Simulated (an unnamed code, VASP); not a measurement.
# LiZn (Fd-3m) in two plane-wave programs

Aim: how closely do two programs agree when they are given the same cell, functional and k mesh? The cell is taken from a series of runs on this material, whose earlier steps may have relaxed, scaled, displaced or heated it; both programs get it as it stands.

Calculated with the unnamed code; plane waves, with VASP 6.6.1 beside it; PBEsol.

## Step 1: The starting structure

The structure is cubic, space group Fd-3m (No. 227). The conventional cell has a = 6.064 Å, b = 6.064 Å, c = 6.064 Å, α = 90.00°, β = 90.00°, γ = 90.00°. Nearest to Li lie 4 Zn at 2.63 Å and 4 Li at 2.63 Å. Zn has 4 Zn at 2.63 Å and 4 Li at 2.63 Å nearest. Farther neighbours are not listed.

Structure file:

```xyz
4
Lattice="0.0000 3.0318 3.0318 3.0318 0.0000 3.0318 3.0318 3.0318 0.0000" Properties=species:S:1:pos:R:3 pbc="T T T"
Li    4.5477    4.5477    4.5477
Li    3.0318    3.0318    3.0318
Zn    1.5159    1.5159    1.5159
Zn    0.0000    0.0000    0.0000
```

## Step 2: VASP: relaxation of cell and atoms, PBEsol

The relaxed volume is the usual yardstick between codes: in a stiff, nearly cubic crystal its relative difference is about their pressure difference at one cell divided by the bulk modulus.

Lines of VASP's logs that name or quote its potential files are left out.

Contents of INCAR:

```
ALGO     = Normal         # electronic algorithm
EDIFF    = 1E-7           # SCF threshold, eV
EDIFFG   = -0.01          # ionic threshold
ENCUT    = 600            # plane-wave cutoff, eV
GGA      = PS             # functional
IBRION   = 2              # ionic algorithm
ISIF     = 3              # what is computed and relaxed
ISMEAR   = -1             # smearing method
LASPH    = True           # aspherical terms in the spheres
LCHARG   = False          # write CHGCAR
LREAL    = False          # projectors in reciprocal space
LWAVE    = False          # write WAVECAR
NELM     = 80             # most SCF steps
NSW      = 80             # ionic steps
PREC     = Accurate       # precision mode
SIGMA    = 0.05           # smearing width, eV
```

Contents of POSCAR:

```
LiZn
1.0
    0.0000000000      3.0318226000      3.0318226000
    3.0318226000      0.0000000000      3.0318226000
    3.0318226000      3.0318226000      0.0000000000
Li Zn
2 2
Direct
    0.7500000000      0.7500000000      0.7500000000
    0.5000000000      0.5000000000      0.5000000000
    0.2500000000      0.2500000000      0.2500000000
    0.0000000000      0.0000000000      0.0000000000
```

Contents of KPOINTS:

```
k-points
0
Gamma
  11 11 11
```

PAW data sets: Li_sv and Zn (PBE family, release 64).

Command:

```
$ mpirun -np 1 vasp_std > vasp.out
```

Numbers of over 12 decimals in the logs are rounded to 6 here.

What it wrote:

```text
[banner, memory and clock lines left out]
POSCAR found type information on POSCAR LiZn
 POSCAR found :  2 types and       4 ions
|                                                                             |
|                                                                             |
|     You enforced a specific xc type in the INCAR file but a different       |
|     [... a line on the potential file left out ...]
|     I HOPE YOU KNOW WHAT YOU ARE DOING!                                     |
|                                                                             |

 LDA part: xc-table for (Slater+PW92), standard interpolation
 POSCAR, INCAR and KPOINTS ok, starting setup
 FFT: planning ... GRIDC
 FFT: planning ... GRID_SOFT
 FFT: planning ... GRID
 WAVECAR not read
 entering main loop
N       E                     dE             d eps       ncg     rms          rms(c)
DAV:   1     0.158625162614E+03    0.15863E+03   -0.16511E+04  2128   0.235E+03
DAV:   2     0.486354007912E+01   -0.15376E+03   -0.15051E+03  2128   0.395E+02
DAV:   3    -0.797419567288E+01   -0.12838E+02   -0.12731E+02  3643   0.921E+01
DAV:   4    -0.864203559038E+01   -0.66784E+00   -0.65598E+00  2692   0.170E+01
DAV:   5    -0.866092265946E+01   -0.18887E-01   -0.18885E-01  3002   0.276E+00    0.473E+00
DAV:   6    -0.797030062522E+01    0.69062E+00   -0.47268E+00  2363   0.407E+01    0.298E+00
DAV:   7    -0.792099139078E+01    0.49309E-01   -0.37427E-01  2437   0.984E+00    0.107E+00
DAV:   8    -0.790665721918E+01    0.14334E-01   -0.20154E-02  2423   0.149E+00    0.219E-01
DAV:   9    -0.790540177390E+01    0.12554E-02   -0.29354E-03  2968   0.810E-01    0.535E-02
DAV:  10    -0.790537171684E+01    0.30057E-04   -0.28885E-04  2333   0.142E-01    0.133E-02
DAV:  11    -0.790536705078E+01    0.46661E-05   -0.39969E-05  3117   0.912E-02    0.587E-03
DAV:  12    -0.790536692567E+01    0.12512E-06   -0.18851E-06  2380   0.114E-02    0.411E-03
DAV:  13    -0.790536628234E+01    0.64332E-06   -0.59775E-07  2426   0.120E-02    0.229E-04
DAV:  14    -0.790536630910E+01   -0.26757E-07   -0.23090E-08  1199   0.141E-03
   1 F= -.79053663E+01 E0= -.78983306E+01  d E =-.790537E+01
       N       E                     dE             d eps       ncg     rms          rms(c)
DAV:   1    -0.790621884159E+01   -0.85256E-03   -0.96982E-03  2362   0.164E+00    0.207E-01
DAV:   2    -0.790550660103E+01    0.71224E-03   -0.36251E-03  2329   0.114E+00    0.673E-02
DAV:   3    -0.790543904784E+01    0.67553E-04   -0.10258E-04  2462   0.167E-01    0.378E-02
DAV:   4    -0.790540959676E+01    0.29451E-04   -0.13697E-05  3397   0.434E-02    0.246E-03
DAV:   5    -0.790540959344E+01    0.33233E-08   -0.11722E-06  2388   0.865E-03    0.170E-03
DAV:   6    -0.790540904317E+01    0.55027E-06   -0.23269E-07  2158   0.500E-03    0.613E-04
DAV:   7    -0.790540901988E+01    0.23294E-07   -0.62849E-08  1148   0.324E-03
   2 F= -.79054090E+01 E0= -.78983855E+01  d E =-.427108E-04
[... lines that VASP prints between these steps are left out, but for these:]
 reached required accuracy - stopping structural energy minimisation
```

OUTCAR, selected parts (step 2):

```text
 ion  position               nearest neighbor table
   1  0.750  0.750  0.750-   4 2.63   4 2.63   4 2.63   4 2.63
   2  0.500  0.500  0.500-   3 2.63   3 2.63   3 2.63   3 2.63
   3  0.250  0.250  0.250-   4 2.63   4 2.63   4 2.63   2 2.63   4 2.63   2 2.63   2 2.63   2 2.63

   4  0.000  0.000  0.000-   1 2.63   1 2.63   1 2.63   1 2.63   3 2.63   3 2.63   3 2.63   3 2.63

----------------------------------------------------------------------------------------

  volume of cell :      55.7367

  direct lattice vectors                    reciprocal lattice vectors
     0.000000000  3.031822600  3.031822600    -0.164917301  0.164917301  0.164917301
     3.031822600  0.000000000  3.031822600     0.164917301 -0.164917301  0.164917301
     3.031822600  3.031822600  0.000000000     0.164917301  0.164917301 -0.164917301

 Following reciprocal coordinates:
            Coordinates               Weight
  0.000000  0.000000  0.000000      1.000000
  0.090909  0.000000  0.000000      8.000000
  0.181818  0.000000  0.000000      8.000000
  0.272727  0.000000  0.000000      8.000000
  0.363636  0.000000  0.000000      8.000000
  0.454545  0.000000  0.000000      8.000000
  0.090909  0.090909  0.000000      6.000000
  0.181818  0.090909  0.000000     24.000000
  0.272727  0.090909  0.000000     24.000000
  0.363636  0.090909  0.000000     24.000000
  0.454545  0.090909  0.000000     24.000000
 -0.454545  0.090909  0.000000     24.000000
 -0.363636  0.090909  0.000000     24.000000
 -0.272727  0.090909  0.000000     24.000000
 -0.181818  0.090909  0.000000     24.000000
 -0.090909  0.090909  0.000000     12.000000
  0.181818  0.181818  0.000000      6.000000
  0.272727  0.181818  0.000000     24.000000
  0.363636  0.181818  0.000000     24.000000
[...]
11      -4.5078      2.00000
     12      -4.4459      2.00000
     13      -4.2409      2.00000
     14       0.4464      2.00000
     15       2.9786      0.00000
     16       4.6711      0.00000
     17       5.9929      0.00000
     18       6.0820      0.00000
     19       7.5824      0.00000

 k-point    15 :      -0.1818    0.0909    0.0000
  band No.  band energies     occupation
      1     -42.9480      2.00000
      2     -42.8925      2.00000
      3      -5.2487      2.00000
      4      -5.2041      2.00000
      5      -5.1425      2.00000
      6      -5.1093      2.00000
      7      -5.0413      2.00000
      8      -4.9916      2.00000
      9      -4.7143      2.00000
     10      -4.6426      2.00000
     11      -4.5859      2.00000
     12      -4.4659      2.00000
     13      -4.4450      2.00000
     14       1.9156      1.99380
     15       3.2188      0.00000
     16       5.3224      0.00000
     17       6.3331      0.00000
     18       6.4070      0.00000
     19       7.5116      0.00000

 k-point    16 :      -0.0909    0.0909    0.0000
  band No.  band energies     occupation
      1     -42.9515      2.00000
      2     -42.8892      2.00000
      3      -5.4451      2.00000
      4      -5.1863      2.00000
      5      -5.1397      2.00000
      6      -5.1226      2.00000
      7      -5.0595      2.00000
      8      -5.0276      2.00000
      9      -4.7024      2.00000
     10      -4.6727      2.00000
     11      -4.6546      2.00000
     12      -4.4724      2.00000
     13      -4.4519      2.00000
     14       3.4465      0.00000
     15       3.7384      0.00000
     16       5.8636      0.00000
     17       6.2135      0.00000
     18       6.6909      0.00000
     19       7.3497      0.00000

 k-point    17 :       0.1818    0.1818    0.0000
  band No.  band energies     occupation
      1     -42.9487      2.00000
      2     -42.8917      2.00000
      3      -5.2689      2.00000
      4      -5.2221      2.00000
      5      -5.1215      2.00000
      6      -5.1215      2.00000
      7      -5.0475      2.00000
      8      -4.9707      2.00000
      9      -4.7549      2.00000
     10      -4.6314      2.00000
     11      -4.6314      2.00000
     12      -4.5087      2.00000
     13      -4.3967      2.00000
     14       3.2086      0.00000
     15       3.2086      0.00000
     16       3.6404      0.00000
     17       5.6381      0.00000
     18       6.4024      0.00000
     19       9.0360      0.00000

 [... further k-points ...]

------------------------ aborting loop because EDIFF is reached ----------------------------------------

  FORCE on cell =-STRESS in cart. coord.  units (eV):
  Direction    XX          YY          ZZ          XY          YZ          ZX
  --------------------------------------------------------------------------------------
  augment   116.09542   116.09542   116.09542     0.00006     0.00006     0.00006
  -------------------------------------------------------------------------------------
  Total       -0.0168454     -0.0168454     -0.0168454     -0.0000000      0.0000000      0.0000000
  in kB       -0.4849315     -0.4849315     -0.4849315     -0.0000000      0.0000000      0.0000000
  external PRESSURE =      -0.4849315 kB  Pullay stress =       0.0000000 kB

 VOLUME and BASIS-vectors are now :
 -----------------------------------------------------------------------------
  energy-cutoff  :      600.00
  volume of cell :       55.66
      direct lattice vectors                 reciprocal lattice vectors
     0.000000000  3.030359475  3.030359475    -0.164996927  0.164996927  0.164996927
     3.030359475  0.000000000  3.030359475     0.164996927 -0.164996927  0.164996927
     3.030359475  3.030359475  0.000000000     0.164996927  0.164996927 -0.164996927

 POSITION                                       TOTAL-FORCE (eV/Angst)
 -----------------------------------------------------------------------------------
      4.54554      4.54554      4.54554        -0.000000     -0.000000     -0.000000
      3.03036      3.03036      3.03036         0.000000      0.000000      0.000000
      1.51518      1.51518      1.51518         0.000000     -0.000000      0.000000
      0.00000      0.00000      0.00000        -0.000000      0.000000     -0.000000
 -----------------------------------------------------------------------------------
    total drift:                                0.000000      0.000000      0.000000

  FREE ENERGIE OF THE ION-ELECTRON SYSTEM (eV)
  ---------------------------------------------------
  free  energy   TOTEN  =        -7.9054090199 eV

  energy  without entropy=       -7.8913619928  energy(sigma->0) =       -7.89838551

 reached required accuracy - stopping structural energy minimisation

[... 7 further parts left out ...]
```

CONTCAR:

```
LiZn
   1.00000000000000
     0.0000000000000000    3.0303594750327965    3.0303594750327965
     3.0303594750327965    0.0000000000000000    3.0303594750327965
     3.0303594750327965    3.0303594750327965    0.0000000000000000
  Li              Zn
     2     2
Direct
     0.7500000000000000    0.7500000000000000    0.7500000000000000
     0.5000000000000000    0.5000000000000000    0.5000000000000000
     0.2500000000000000    0.2500000000000000    0.2500000000000000
     0.0000000000000000    0.0000000000000000    0.0000000000000000
```

## Step 3: unnamed code: relaxation of cell and atoms, PBEsol

The unnamed code runs on its default PAW (the set named soft_2) files.

The same cell, functional, mesh and smearing now go to the unnamed code.

Contents of input.yaml:

```yaml
crystal:
  lattice:
    - [0.0, 3.0318226, 3.0318226]
    - [3.0318226, 0.0, 3.0318226]
    - [3.0318226, 3.0318226, 0.0]
  atoms:
    - { symbol: Li, position: [0.75, 0.75, 0.75] }
    - { symbol: Li, position: [0.5, 0.5, 0.5] }
    - { symbol: Zn, position: [0.25, 0.25, 0.25] }
    - { symbol: Zn, position: [0.0, 0.0, 0.0] }
basis:
  ecutwfc: 420
  xc_grid: 2
hamiltonian:
  xc: pbesol
kpoints:
  mp_grid: { grid: [11, 11, 11] }
scf:
  occupations: { method: fermi_dirac, width: 0.05 }
  max_iter: 150
output:
  forces: true
  stress: true
relax:
  f_tol: 0.01
  max_steps: 60
  cell: {}
checkpoint:
  write: "../pbesol.run"
  compress: false
  write_wavefunctions: false
  write_every: 100000
```

Command:

```
$ dft run input.yaml --threads 1 --pin off --max-ram 2355MiB --backend cpu --events-out ev --progress --plain --runs-dir out
```

What it wrote:

```text
Engine: dft, aarch64-unknown-linux-gnu
Pseudopotentials: kind: paw
Pseudopotential: Li, paw, valence charge 3, recommended cutoff 420 eV (normal), Li.paw
Pseudopotential: Zn, paw, valence charge 12, recommended cutoff 420 eV (normal), Zn.paw
Functional definition: PBEsol
  exchange = pbesol_x
  correlation = pbesol_c
Crystal: 4 atoms, lattice volume = 55.737 Å³
Basis set: ecut = 420 eV, 1067 PW (Γ), exchange–correlation on 60×60×60 points (8 copies of the dense FFT grid, shifted against one another)
Bands: 19, of which v1, the nominal top of the filled ones, is band 15 counted from 1 (14 counted from 0)
Symmetry: 48 space group operations
Space group: Fd-3m (ITA 227), of the structure as read, at distance tolerance 3.8e-5 Å
k-points: 56 of 1331
Non-local potential: Li, projectors of the file, l = 0: 3, l = 1: 2, l = 2: 1
Non-local potential: Zn, projectors of the file, l = 0: 2, l = 1: 2, l = 2: 3, l = 3: 1
PAW form: soft (Blöchl's): semilocal exchange-correlation on the pseudo side does not see the compensation charge
PAW frozen core: Zn, regenerated for the run's functional, and the local potential with it (the file was generated under x = pbe(κ = 0.804, μ = 0.219515), c = pbe(β = 0.066725))
PAW one-centre angular grid: Li, 110 points (default); XC on 64 Gauss nodes
PAW one-centre angular grid: Zn, 590 points (default); XC on 64 Gauss nodes
Initial density: superposition of atomic densities (neutral atoms: chi_scale 0, normalization atom), corrected by the library's trained network
Initial wavefunctions: pseudopotential atomic-orbital guess
Functional: x = pbesol(κ = 0.804, μ = 0.123457), c = pbesol(β = 0.046)
SCF iter   1: F=—  HF=-6968.605505 eV  |F-HF|=—  |Δ(HF+E_count)|=         —  Δρ=2.37e-3  dr2=1.18e-3  ethr=1.77e-3  ⟨swp⟩=5.8  Hψ=4895  notcnv=0
preconditioner: auto → Kerker (q_TF=auto, 2.461 Å⁻¹)  [metal: Δε(μ)=0.041 eV  Ē_g=10.043 eV  σ=0.050 eV  W_gap=0.20  n_scr=14 (ndim 8)  ℏωp=25.4 eV  f_vac=0.000  D(μ)=1.79/eV (n_scr^D=14)]
SCF iter   2: F=—  HF=-6968.601857 eV  |F-HF|=—  |Δ(HF+E_count)|=   3.65e-3  Δρ=9.43e-4  dr2=1.97e-4  ethr=3.94e-6  ⟨swp⟩=2.0  Hψ=2370  notcnv=0
SCF iter   3: F=—  HF=-6968.601619 eV  |F-HF|=—  |Δ(HF+E_count)|=   2.38e-4  Δρ=4.07e-4  dr2=4.42e-5  ethr=6.58e-7  ⟨swp⟩=2.0  Hψ=1804  notcnv=0
SCF iter   4: F=—  HF=-6968.601605 eV  |F-HF|=—  |Δ(HF+E_count)|=   1.35e-5  Δρ=1.20e-4  dr2=5.17e-6  ethr=1.47e-7  ⟨swp⟩=2.0  Hψ=1771  notcnv=0  defer=2
SCF iter   5: F=—  HF=-6968.601604 eV  |F-HF|=—  |Δ(HF+E_count)|=   1.32e-6  Δρ=4.22e-5  dr2=9.38e-7  ethr=1.72e-8  ⟨swp⟩=2.0  Hψ=1732  notcnv=0  defer=2
SCF iter   6: F=—  HF=-6968.601604 eV  |F-HF|=—  |Δ(HF+E_count)|=   2.87e-7  Δρ=2.65e-5  dr2=3.17e-7  ethr=3.13e-9  ⟨swp⟩=2.2  Hψ=1760  notcnv=0  defer=2
SCF iter   7: F=-6968.601604 eV  HF=-6968.601604 eV  |F-HF|=1.87e-9  |Δ(HF+E_count)|=   9.14e-8  Δρ=3.74e-6  dr2=4.41e-9  ethr=3.33e-10  ⟨swp⟩=3.0  Hψ=4535  notcnv=0
SCF 1 converged in 7 iterations: F = -6968.601604 eV  dr2 = 4.41e-9
  greatest PAW one-centre occupation: 1.000 electrons in one spin orbital (limit 2), on the Li atom at site 1 (counted from 0), in its partial waves of l = 0
relax step   1: F+E_penalty+E_count = -6968.60160409 eV  Δ(F+E_penalty+E_count) = +0.000e0 eV  max|allowed force component| = 2.429e-17 eV/Å  Δτ_max = 0.0000 Å  P = -0.176 GPa  Ω = 55.737 Å³  (7 SCF iters, dr2 threshold 1.00e-7 eV, accepted)
[...]
relax step   2: F+E_penalty+E_count = -6968.60174188 eV  Δ(F+E_penalty+E_count) = -1.378e-4 eV  max|allowed force component| = 1.434e-16 eV/Å  Δτ_max = 0.0000 Å  P = -0.056 GPa  Ω = 55.596 Å³  energy of the carried Pulay correction = +3.570e-5 eV  (5 SCF iters, dr2 threshold 7.73e-8 eV, accepted)
[...]
relax step   3: F+E_penalty+E_count = -6968.60177028 eV  Δ(F+E_penalty+E_count) = -2.840e-5 eV  max|allowed force component| = 1.064e-16 eV/Å  Δτ_max = 0.0000 Å  P = +0.000 GPa  Ω = 55.530 Å³  energy of the carried Pulay correction = +5.252e-5 eV  (5 SCF iters, dr2 threshold 7.95e-9 eV, accepted)
[...]
relax step   4: F+E_penalty+E_count = -6968.60171103 eV  Δ(F+E_penalty+E_count) = +5.925e-5 eV  max|allowed force component| = 1.087e-16 eV/Å  Δτ_max = 0.0000 Å  P = +0.000 GPa  Ω = 55.530 Å³  stress off target by 3.98e-4 GPa  SCF on the basis re-selected at this cell (its energy is not comparable with the rows above)  (6 SCF iters)
basis re-selected at this cell: Δ(F+E_penalty+E_count) = +5.925e-5 eV, ΔP = +0.000 GPa vs the last step (what re-selecting the basis moved, of the pressure what is left beyond the Pulay correction that the steps carried, after the strain that the cell walked since its last selection, with what the two solves' SCF thresholds leave and, on support functions, any second-order correction that the steps lacked; it is no m [...]
SCF converged after 6 iterations
Free energy (F): -6968.601711 eV
Harris-Foulkes:  -6968.601711 eV  (|F-HF|=1.00e-11)
Internal energy: -6968.587723 eV  (E = F + TS)
E sigma→0 (E₀):  -6968.594717 eV
Entropy (-TS):   -0.013988 eV (-3.497 meV/atom)
Fermi energy:    6.846726 eV
--- Per-component energies (eV) ---
  E_band       = -134.208859
  E_kinetic    = 307.958035
  E_local      = -3823.241309  (includes V_loc(G=0)·N_el)
  E_nonlocal   = 1153.777076
  E_hartree    = 1581.113736
  E_xc         = -294.856366
  E_vxc        = -135.364253  (∫ρ·V_xc dr)
  E_paw        = -3611.440769  (= ΣΔE_a)
  E_vpaw       = -799.565387  (= ΣTr[D̂ρ^β])
  E_aug_tail   = -0.000614  (compensation charges beyond the density's cutoff)
  E_ewald      = -2283.492221
  E_core_change = 1.594710  (= ΣΔE_core)
  E_smearing   = -0.013988  (= −TS)
  E_closure    = 0.000000  (closes the sum)
  Σ components = -6968.601711   (vs F -6968.601711, Δ=0.00e0)
--- Forces (eV/Å), atoms counted from 1 ---
  atom   1  Li     0.00000000     0.00000000    -0.00000000
  atom   2  Li    -0.00000000    -0.00000000    -0.00000000
  atom   3  Zn    -0.00000000    -0.00000000     0.00000000
  atom   4  Zn     0.00000000     0.00000000     0.00000000
  max |Σ_I F_I| component: 6.13e-17 eV/Å
--- Stress (GPa, compression-positive) ---
        0.000398       0.000000       0.000000
       -0.000000       0.000398      -0.000000
        0.000000       0.000000       0.000398
  P = ⅓ Tr σ = 0.0004 GPa (0.004 kbar)
--- Relaxed structure (3 steps of the walk, 3 accepted, 1 SCFs on fresh bases) ---
  F+E_penalty+E_count = -6968.60171103 eV   max|allowed force component| = 1.087e-16 eV/Å   (the final SCF, on the basis selected at the relaxed cell)
  cell:  # Å, volume = 55.5298 Å³
    - [0, 3.028067, 3.028067]
    - [3.028067, 0, 3.028067]
    - [3.028067, 3.028067, 0]
  atoms:
    - { symbol: Li, position: [0.750000, 0.750000, 0.750000] }
    - { symbol: Li, position: [0.5, 0.5, 0.5] }
    - { symbol: Zn, position: [0.25, 0.25, 0.25] }
    - { symbol: Zn, position: [0, 0, 0] }
```

Run time: 9.7 s. Hardware: 1 thread of Arm Neoverse V2, shared host.

## Step 4: Comparison

Known differences besides the potentials themselves: the cutoff is 420 eV in the unnamed code and 600 eV in VASP; the unnamed code makes its cores anew for this functional, VASP keeps those of its PBE data sets; the unnamed code adds a Pulay correction to the stress that steers its cell, VASP none. Total energies have different zeros and are not compared.

Both answers:

```csv
quantity,unnamed code,VASP,difference
volume (Å³),55.53,55.66,-0.23 %
"edge a after relaxation, in the typed setting (Å)",4.282,4.286,-0.08 %
```

## Step 5: What came out

| Quantity | Value |
| --- | --- |
| difference in volume (relaxation of cell and atoms, PBEsol) | -0.23 % |

What this shows: The difference in volume is -0.23 % (relaxation of cell and atoms, PBEsol), within the 1.2 % picked in this series as the mark of a large difference, as far as the stopping tolerances let one tell. How closely two codes agree says nothing of how well the functional describes the real material.

[Lines on the potential files, build, host, timing and source positions are cut from VASP's logs without a mark.]

[Logs are printed without paths, hosts, clocks, repeated set-up lines and the standing remarks that a program may print on its own settings, such as how far it seeks lower states.]

[Hosts, paths, dates, database ids (printed as entryN), source tags and the programs' standing remarks are cut or masked in the printed files.]

[VASP runs that did not converge can be left out without a line of their own.]
